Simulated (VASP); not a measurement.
**BiPbIO2: what moves the LDA gap besides the functional**

Aim: test what besides the functional moves the gap of BiPbIO2. The starting structure is a computed structure from the Materials Project. The atoms were first relaxed with LDA in that cell, in a run that isn't shown, and the relaxed structure is the one below.

Main program and level: VASP 6.6.1; Kohn-Sham DFT with plane waves and PAW; LDA.

**1. The structure**

It takes space group I4mm (No. 107, tetragonal). Conventional cell: a = 4.073 Å, b = 4.073 Å, c = 13.883 Å, α = 90.00°, β = 90.00°, γ = 90.00°. Nearest to Bi lie 4 O at 2.30 Å and 4 I at 3.57 Å. Pb has 4 O at 2.40 Å nearest. Nearest to I lie 4 Bi at 3.57 Å. O has 2 Bi at 2.30 Å and 2 Pb at 2.40 Å nearest. Farther neighbours and most contacts between anions are not listed.

**2. Reference bands**

INCAR

```
SYSTEM = BiPbIO2
PREC = Accurate
ENCUT = 460
EDIFF = 1E-06
NELM = 100
ISMEAR = 0
SIGMA = 0.03
LREAL = .FALSE.
ALGO = Normal
GGA = CA
NBANDS = 39
LORBIT = 11
LWAVE = .FALSE.
LCHARG = .FALSE.
KPAR = 16
LASPH = .TRUE.
```

POSCAR

```
BiPbIO2
1.0
   -4.0734620000      0.0000000000      0.0000000000
    0.0000000000      4.0734620000      0.0000000000
    2.0367310000     -2.0367310000     -6.9416400000
Bi Pb I O
1 1 1 2
Direct
    0.6662482768      0.6662482768      0.3324965536
    0.3343499542      0.3343499542      0.6686999084
    0.0138218434      0.0138218434      0.0276436868
    0.2427904628      0.7427904628      0.4855809256
    0.7427904628      0.2427904628      0.4855809256
```

KPOINTS

```
Automatic mesh
0
Gamma
6 6 6
0 0 0
```

KPOINTS_OPT

```
Line mode
8
Line-mode
Reciprocal
  0.00000000   0.00000000   0.00000000 GAMMA
  0.50000000   0.50000000  -0.50000000 X

  0.50000000   0.50000000  -0.50000000 X
  0.54304405   0.45695595  -0.50000000 Y

  0.54304405   0.45695595  -0.50000000 Y
  0.54304405   0.00000000  -0.27152203 S

  0.54304405   0.00000000  -0.27152203 S
  0.00000000   0.00000000   0.00000000 GAMMA

  0.00000000   0.00000000   0.00000000 GAMMA
  0.00000000   0.00000000   0.50000000 Z

  0.00000000   0.00000000   0.50000000 Z
  0.45695595   0.00000000   0.27152203 S1

  0.45695595   0.00000000   0.27152203 S1
  0.50000000   0.00000000   0.00000000 N

  0.50000000   0.00000000   0.00000000 N
  0.50000000   0.50000000  -0.25000000 P

  0.50000000   0.50000000  -0.25000000 P
  0.45695595   0.45695595   0.04304405 Y1

  0.45695595   0.45695595   0.04304405 Y1
  0.00000000   0.00000000   0.50000000 Z

  0.50000000   0.50000000  -0.50000000 X
  0.50000000   0.50000000  -0.25000000 P
```

PAW data sets: Bi_d, Pb_d, I and O (LDA family, release 64).

Run with:

```console
$ mpirun -np 16 vasp_std
```

What it wrote:

```text
[banner, memory and clock lines left out]
running   16 mpi-ranks, on    1 nodes
 distrk:  each k-point on    1 cores,   16 groups
 distr:  one band on    1 cores,    1 groups

 POSCAR found type information on POSCAR BiPbI O
 POSCAR found :  4 types and       5 ions
|                                                                             |
|           W    W    AA    RRRRR   N    N  II  N    N   GGGG   !!!           |
|           W    W   A  A   R    R  NN   N  II  NN   N  G    G  !!!           |
|           W    W  A    A  R    R  N N  N  II  N N  N  G       !!!           |
|           W WW W  AAAAAA  RRRRR   N  N N  II  N  N N  G  GGG   !            |
|           WW  WW  A    A  R   R   N   NN  II  N   NN  G    G                |
|           W    W  A    A  R    R  N    N  II  N    N   GGGG   !!!           |
|                                                                             |
|     For optimal performance we recommend to set                             |
|       NCORE = 2 up to number-of-cores-per-socket                            |
|     NCORE specifies how many cores store one orbital (NPAR=cpu/NCORE).      |
|     This setting can greatly improve the performance of VASP for DFT.       |
|     The default, NCORE=1 might be grossly inefficient on modern             |
|     multi-core architectures or massively parallel machines. Do your        |
|     Unfortunately you need to use the default for GW and RPA                |
|     calculations (for HF NCORE is supported but not extensively tested      |
|     yet).                                                                   |
|                                                                             |

 LDA part: xc-table for (Slater(with rela. corr.)+CA(PZ))
 , standard interpolation
 POSCAR, INCAR and KPOINTS ok, starting setup
 FFT: planning ... GRIDC
 FFT: planning ... GRID_SOFT
 FFT: planning ... GRID
 WAVECAR not read
 entering main loop
       N       E                     dE             d eps       ncg     rms          rms(c)
DAV:   1     0.511378202649E+03    0.51138E+03   -0.20437E+04  2340   0.123E+03
DAV:   2     0.363105171245E+02   -0.47507E+03   -0.43957E+03  2371   0.375E+02
DAV:   3    -0.288789673761E+02   -0.65189E+02   -0.62890E+02  2852   0.150E+02
DAV:   4    -0.319691934087E+02   -0.30902E+01   -0.30740E+01  2761   0.346E+01
DAV:   5    -0.321030089948E+02   -0.13382E+00   -0.13380E+00  3364   0.751E+00    0.120E+01
DAV:   6    -0.280928422896E+02    0.40102E+01   -0.11254E+01  3522   0.376E+01    0.579E+00
DAV:   7    -0.278424962168E+02    0.25035E+00   -0.23688E+00  3081   0.958E+00    0.273E+00
DAV:   8    -0.278011099322E+02    0.41386E-01   -0.57501E-01  2787   0.361E+00    0.949E-01
DAV:   9    -0.277863838043E+02    0.14726E-01   -0.17475E-02  3672   0.139E+00    0.310E-01
DAV:  10    -0.277870301916E+02   -0.64639E-03   -0.62203E-03  3091   0.621E-01    0.150E-01
DAV:  11    -0.277868056703E+02    0.22452E-03   -0.86229E-04  3880   0.235E-01    0.302E-02
DAV:  12    -0.277868107301E+02   -0.50598E-05   -0.13738E-04  3043   0.705E-02    0.226E-02
DAV:  13    -0.277868096085E+02    0.11216E-05   -0.14921E-05  3536   0.221E-02    0.717E-03
DAV:  14    -0.277868095713E+02    0.37142E-07   -0.97035E-07  1820   0.849E-03
   1 F= -.27786810E+02 E0= -.27786810E+02  d E =-.181615E-16
 Start KPOINTS_OPT (optional k-point list driver)
k-point batch [1-30\88]
       N       E                     dE             ncg
DAV:   1     0.618178340741E+04   -0.28705E+05     2340
DAV:   2    -0.767404804707E+04   -0.13856E+05     2401
DAV:   3    -0.957217291390E+04   -0.18981E+04     2892
DAV:   4    -0.966527308705E+04   -0.93100E+02     2793
DAV:   5    -0.966911138846E+04   -0.38383E+01     3419
DAV:   6    -0.966919980303E+04   -0.88415E-01     3088
DAV:   7    -0.966920231992E+04   -0.25169E-02     3442
DAV:   8    -0.966920236482E+04   -0.44894E-04     3048
DAV:   9    -0.966920236573E+04   -0.90928E-06     1788
[...]
k-point batch [61-88\88]
       N       E                     dE             ncg
DAV:   1     0.826657400481E+04   -0.33179E+05     2184
DAV:   2    -0.467800908425E+04   -0.12945E+05     2271
DAV:   3    -0.638154724540E+04   -0.17035E+04     2674
DAV:   4    -0.646011900306E+04   -0.78572E+02     2608
DAV:   5    -0.646352111354E+04   -0.34021E+01     3247
DAV:   6    -0.646358506635E+04   -0.63953E-01     2850
DAV:   7    -0.646358725417E+04   -0.21878E-02     3247
DAV:   8    -0.646358728912E+04   -0.34950E-04     2786
DAV:   9    -0.646358728992E+04   -0.79949E-06     1711
```

The job ended after 24 s (16 MPI ranks of AMD EPYC 7R43, shared host; peak memory 4.9 GiB).

The logs omit lines about the potential files and the build; timing stands in the text.

OUTCAR, selected parts (step 2):

```text
ion  position               nearest neighbor table
   1  0.666  0.666  0.332-   4 2.30   5 2.30   4 2.30   5 2.30   3 3.57   3 3.57   3 3.57   3 3.57
                             2 3.71   2 3.71   2 3.71   2 3.71
   2  0.334  0.334  0.669-   4 2.40   5 2.40   4 2.40   5 2.40   1 3.71   1 3.71   1 3.71   1 3.71
                             3 3.81   3 3.81   3 3.81   3 3.81
   3  0.014  0.014  0.028-   1 3.57   1 3.57   1 3.57   1 3.57   2 3.81   2 3.81   2 3.81   2 3.81

  LATTYP: Found a body centered tetragonal cell.
 ALAT       =     4.0734620000
 C/A-ratio  =     3.4082262213

 Subroutine GETGRP returns: Found  8 space group operations
 (whereof  8 operations were pure point group operations)

The static configuration has the point symmetry C_4v.

 Found     30 irreducible k-points:

   k-points           NKPTS =     30   k-points in BZ     NKDIM =     30   number of bands    NBANDS=     39

   dimension x,y,z NGX =    28 NGY =   28 NGZ =   54
   dimension x,y,z NGXF=    56 NGYF=   56 NGZF=  108

   ENCUT  =  460.0 eV  33.81 Ry    5.81 a.u.   7.12  7.12 13.14*2*pi/ulx,y,z

   NELECT =      48.0000    total number of electrons

 k-points in reciprocal lattice and weights: Automatic mesh
   0.00000000  0.00000000  0.00000000       0.005
   0.16666667  0.00000000 -0.00000000       0.037
   0.33333333  0.00000000 -0.00000000       0.037
   0.50000000  0.00000000 -0.00000000       0.019
   0.16666667  0.16666667 -0.00000000       0.037
   0.33333333  0.16666667 -0.00000000       0.074
   0.50000000  0.16666667  0.00000000       0.074
  -0.33333333  0.16666667  0.00000000       0.074
  -0.16666667  0.16666667  0.00000000       0.019
[...]
0.16666667  0.16666667  0.33333333       0.019
   0.00000000  0.00000000  0.50000000       0.005

 average (electrostatic) potential at core
       1-105.9476       2 -91.3187       3 -90.6231       4 -70.7376       5 -70.7376

 E-fermi :   4.6592

 k-point     1 :       0.0000    0.0000    0.0000
  band No.  band energies     occupation
    ...
     20       2.7645      2.00000
     21       2.9352      2.00000
     22       3.9071      2.00000
     23       4.0194      2.00000
     24       4.0194      2.00000
     25       6.0473      0.00000
     26       8.7734      0.00000
     27       9.5513      0.00000
     28       9.5513      0.00000
     29      10.6323      0.00000
    ...

 k-point     2 :       0.1667    0.0000   -0.0000
  band No.  band energies     occupation
    ...
     20       2.5573      2.00000
     21       3.1562      2.00000
     22       3.6201      2.00000
     23       4.0922      2.00000
     24       4.1279      2.00000
     25       6.8578      0.00000
     26       8.3360      0.00000
     27       9.1322      0.00000
     28       9.4489      0.00000
     29      10.2509      0.00000
    ...

 k-point     3 :       0.3333    0.0000   -0.0000
  band No.  band energies     occupation
    ...
     20       2.0959      2.00000
     21       3.1971      2.00000
     22       3.6830      2.00000
     23       4.1497      2.00000
     24       4.3632      2.00000
     25       7.6546      0.00000
     26       8.3349      0.00000
     27       8.9399      0.00000
     28       9.3424      0.00000
     29      10.1040      0.00000
    ...

  Total       -3.4297132     -3.4297132     -2.1609476      0.0000000      0.0000000      0.0000000
  in kB      -47.7066549    -47.7066549    -30.0583681      0.0000000      0.0000000      0.0000000
  external PRESSURE =     -41.8238927 kB  Pullay stress =       0.0000000 kB

  energy-cutoff  :      460.00
  volume of cell :      115.18
      direct lattice vectors                 reciprocal lattice vectors
    -4.073462000  0.000000000  0.000000000    -0.245491427  0.000000000 -0.072029088
     0.000000000  4.073462000  0.000000000     0.000000000  0.245491427 -0.072029088
     2.036731000 -2.036731000 -6.941640000     0.000000000  0.000000000 -0.144058176

 POSITION                                       TOTAL-FORCE (eV/Angst)
 -----------------------------------------------------------------------------------
     -2.03673      2.03673     -2.30807        -0.000000      0.000000      0.000500
      0.00000      0.00000     -4.64187         0.000000     -0.000000      0.000175
     -0.00000      0.00000     -0.19189         0.000000     -0.000000     -0.001448
     -0.00000      2.03673     -3.37073        -0.000000      0.000000      0.000386
     -2.03673      0.00000     -3.37073        -0.000000      0.000000      0.000386
 -----------------------------------------------------------------------------------
    total drift:                                0.000039     -0.000039      0.000008

  FREE ENERGIE OF THE ION-ELECTRON SYSTEM (eV)
  ---------------------------------------------------
  free  energy   TOTEN  =       -27.7868095713 eV

  energy  without entropy=      -27.7868095713  energy(sigma->0) =      -27.78680957

 total charge
# of ion       s       p       d       tot
------------------------------------------
    1        1.621   0.905  10.009  12.535
    2        1.456   0.510   9.863  11.830
    3        1.513   2.778   0.009   4.300
    4        1.573   3.369   0.000   4.942
    5        1.573   3.369   0.000   4.942
--------------------------------------------------
tot          7.736  10.932  19.882  38.550

[... 3 further parts left out ...]
```

Spin-orbit coupling is off here; with elements this heavy it can split and shift levels by tenths of an eV, and by up to about 1 eV where a band edge is a 6p state. At this level the cell is under a tension of 4.2 GPa, so at these settings it is away from equilibrium.

The reference gap is 1.556 eV.

**3. Bands with cell and atoms relaxed by LDA**

Against step 2 the input has another starting structure. The cell comes from a relaxation at this level, not shown (105.55 Å³).

INCAR is that of step 2.

POSCAR

```
BiPbIO2
1.0
   -3.9755603629      0.0000000000      0.0000000000
    0.0000000000      3.9755603629      0.0000000000
    1.9877801815     -1.9877801815     -6.6782867031
Bi Pb I O
1 1 1 2
Direct
    0.6627034996      0.6627034996      0.3254069992
    0.3413658183      0.3413658183      0.6827316367
    0.0085966470      0.0085966470      0.0171932941
    0.2436675175      0.7436675175      0.4873350350
    0.7436675175      0.2436675175      0.4873350350
```

KPOINTS is that of step 2.

KPOINTS_OPT

```
Line mode
8
Line-mode
Reciprocal
  0.00000000   0.00000000   0.00000000 GAMMA
 -0.50000000   0.50000000   0.00000000 X

 -0.50000000   0.50000000   0.00000000 X
 -0.45570277   0.54429723  -0.04429723 Y

 -0.45570277   0.54429723  -0.04429723 Y
  0.00000000   0.54429723  -0.27214862 S

  0.00000000   0.54429723  -0.27214862 S
  0.00000000   0.00000000   0.00000000 GAMMA

  0.00000000   0.00000000   0.00000000 GAMMA
  0.00000000   0.00000000   0.50000000 Z

  0.00000000   0.00000000   0.50000000 Z
  0.00000000   0.45570277   0.27214862 S1

  0.00000000   0.45570277   0.27214862 S1
  0.00000000   0.50000000   0.00000000 N

  0.00000000   0.50000000   0.00000000 N
 -0.50000000   0.50000000   0.25000000 P

 -0.50000000   0.50000000   0.25000000 P
 -0.45570277   0.45570277   0.50000000 Y1

 -0.45570277   0.45570277   0.50000000 Y1
  0.00000000   0.00000000   0.50000000 Z

 -0.50000000   0.50000000   0.00000000 X
 -0.50000000   0.50000000   0.25000000 P
```

Run with:

```console
$ mpirun -np 16 vasp_std
```

What it wrote:

```text
[banner, memory and clock lines left out]
running   16 mpi-ranks, on    1 nodes
[...]
[... a notice as in an earlier step ...]

 LDA part: xc-table for (Slater(with rela. corr.)+CA(PZ))
 , standard interpolation
 POSCAR, INCAR and KPOINTS ok, starting setup
[...]
entering main loop
       N       E                     dE             d eps       ncg     rms          rms(c)
DAV:   1     0.523869137338E+03    0.52387E+03   -0.20735E+04  2340   0.127E+03
DAV:   2     0.380369828583E+02   -0.48583E+03   -0.44979E+03  2362   0.388E+02
DAV:   3    -0.288794685309E+02   -0.66916E+02   -0.64408E+02  2847   0.153E+02
DAV:   4    -0.320568599471E+02   -0.31774E+01   -0.31619E+01  2769   0.349E+01
[...]
DAV:  12    -0.279054545384E+02   -0.12205E-04   -0.16595E-04  2980   0.643E-02    0.239E-02
DAV:  13    -0.279054532644E+02    0.12740E-05   -0.84735E-06  3297   0.216E-02    0.102E-02
DAV:  14    -0.279054527617E+02    0.50266E-06   -0.33364E-06  2960   0.133E-02
   1 F= -.27905453E+02 E0= -.27905453E+02  d E =-.145297E-11
 Start KPOINTS_OPT (optional k-point list driver)
k-point batch [1-30\88]
       N       E                     dE             ncg
DAV:   1     0.774428636624E+04   -0.28011E+05     2354
DAV:   2    -0.632717272859E+04   -0.14071E+05     2426
DAV:   3    -0.822422471051E+04   -0.18971E+04     2948
DAV:   4    -0.831261082335E+04   -0.88386E+02     2795
DAV:   5    -0.831633462330E+04   -0.37238E+01     3442
DAV:   6    -0.831640981354E+04   -0.75190E-01     3011
DAV:   7    -0.831641216934E+04   -0.23558E-02     3458
DAV:   8    -0.831641220984E+04   -0.40501E-04     2996
DAV:   9    -0.831641221067E+04   -0.83201E-06     1782
[...]
k-point batch [61-88\88]
       N       E                     dE             ncg
DAV:   1     0.970980069014E+04   -0.32695E+05     2184
DAV:   2    -0.340787787846E+04   -0.13118E+05     2280
DAV:   3    -0.513507046840E+04   -0.17272E+04     2710
DAV:   4    -0.521384773149E+04   -0.78777E+02     2625
DAV:   5    -0.521728587690E+04   -0.34381E+01     3293
DAV:   6    -0.521735482229E+04   -0.68945E-01     2880
DAV:   7    -0.521735661221E+04   -0.17899E-02     3261
DAV:   8    -0.521735664521E+04   -0.33006E-04     2800
DAV:   9    -0.521735664589E+04   -0.67333E-06     1717
```

The job ended after 34 s (16 MPI ranks; peak memory 4.7 GiB).

Parts of OUTCAR (step 3):

```text
  Total       -0.1750419     -0.1750419     -0.1788146      0.0000000     -0.0000000      0.0000000
  in kB       -2.6569951     -2.6569951     -2.7142624      0.0000000     -0.0000000      0.0000000
  external PRESSURE =      -2.6760842 kB  Pullay stress =       0.0000000 kB

 POSITION                                       TOTAL-FORCE (eV/Angst)
 -----------------------------------------------------------------------------------
     -1.98778      1.98778     -2.17316         0.000000     -0.000000     -0.003706
      0.00000     -0.00000     -4.55948         0.000000     -0.000000     -0.000713
      0.00000     -0.00000     -0.11482        -0.000000      0.000000      0.002887
      0.00000      1.98778     -3.25456        -0.000000      0.000000      0.000766
     -1.98778     -0.00000     -3.25456        -0.000000      0.000000      0.000766
 -----------------------------------------------------------------------------------
    total drift:                               -0.000152      0.000152     -0.001187

  FREE ENERGIE OF THE ION-ELECTRON SYSTEM (eV)
  ---------------------------------------------------
  free  energy   TOTEN  =       -27.9054527617 eV

  energy  without entropy=      -27.9054527617  energy(sigma->0) =      -27.90545276

[... 1 part as in an earlier step ...]

[... 2 further parts left out ...]
[key lines of the parts left out:]
E-fermi :   5.6924
```

With cell and atoms relaxed by LDA the gap is 1.613 eV, +0.057 eV from the reference.

**4. Bands with no band path**

Against step 2 the input has no band path (also changed: NBANDS).

Edit INCAR of step 3 so:

```diff
@@ -10,3 +10,3 @@
 GGA = CA
-NBANDS = 39
+NBANDS = 30
 LORBIT = 11
```

POSCAR

```
BiPbIO2
1.0
   -4.0734620000      0.0000000000      0.0000000000
    0.0000000000      4.0734620000      0.0000000000
    2.0367310000     -2.0367310000     -6.9416400000
Bi Pb I O
1 1 1 2
Direct
    0.6662482768      0.6662482768      0.3324965536
    0.3343499542      0.3343499542      0.6686999084
    0.0138218434      0.0138218434      0.0276436868
    0.2427904628      0.7427904628      0.4855809256
    0.7427904628      0.2427904628      0.4855809256
```

KPOINTS is that of step 3.

Run with:

```console
$ mpirun -np 16 vasp_std
```

What it wrote:

```text
[... set-up lines as in an earlier step ...]
 entering main loop
       N       E                     dE             d eps       ncg     rms          rms(c)
DAV:   1     0.520629762620E+03    0.52063E+03   -0.21733E+04  1800   0.160E+03
DAV:   2     0.418333089058E+02   -0.47880E+03   -0.45857E+03  1910   0.453E+02
DAV:   3    -0.284983291061E+02   -0.70332E+02   -0.66997E+02  2342   0.185E+02
DAV:   4    -0.319671038913E+02   -0.34688E+01   -0.34506E+01  2166   0.440E+01
[...]
DAV:  12    -0.277868194784E+02   -0.28318E-04   -0.31162E-04  1986   0.995E-02    0.356E-02
DAV:  13    -0.277868099218E+02    0.95566E-05   -0.26575E-05  2790   0.515E-02    0.138E-02
DAV:  14    -0.277868096109E+02    0.31091E-06   -0.83955E-06  2636   0.202E-02
   1 F= -.27786810E+02 E0= -.27786810E+02  d E =-.342087E-12
```

Elapsed: 8.6 s, on 16 MPI ranks; peak memory 3.6 GiB.

OUTCAR, selected parts (step 4):

```text
  Total       -3.4279842     -3.4279842     -2.1598193      0.0000000      0.0000000      0.0000000
  in kB      -47.6826039    -47.6826039    -30.0426728      0.0000000      0.0000000      0.0000000
  external PRESSURE =     -41.8026269 kB  Pullay stress =       0.0000000 kB

 POSITION                                       TOTAL-FORCE (eV/Angst)
 -----------------------------------------------------------------------------------
     -2.03673      2.03673     -2.30807         0.000000     -0.000000      0.000028
      0.00000      0.00000     -4.64187        -0.000000      0.000000      0.000823
     -0.00000      0.00000     -0.19189        -0.000000      0.000000     -0.000949
     -0.00000      2.03673     -3.37073         0.000000     -0.000000      0.000049
     -2.03673      0.00000     -3.37073         0.000000     -0.000000      0.000049
 -----------------------------------------------------------------------------------
    total drift:                                0.000039     -0.000039     -0.000928

  FREE ENERGIE OF THE ION-ELECTRON SYSTEM (eV)
  ---------------------------------------------------
  free  energy   TOTEN  =       -27.7868096109 eV

  energy  without entropy=      -27.7868096109  energy(sigma->0) =      -27.78680961

[... 1 part as in an earlier step ...]

[... 2 further parts left out ...]
[key lines of the parts left out:]
E-fermi :   4.6304
```

With no band path the gap is 1.557 eV, +0.000 eV from the reference, read on the mesh alone.

(Part 1 of 2 ends here.)

[Lines on the potential files, build, host, timing and source positions are cut from VASP's logs without a mark.]

[Logs are printed without paths, hosts, clocks, repeated set-up lines and the standing remarks that a program may print on its own settings, such as how far it seeks lower states.]

[Hosts, paths, dates, database ids (printed as entryN), source tags and the programs' standing remarks are cut or masked in the printed files.]
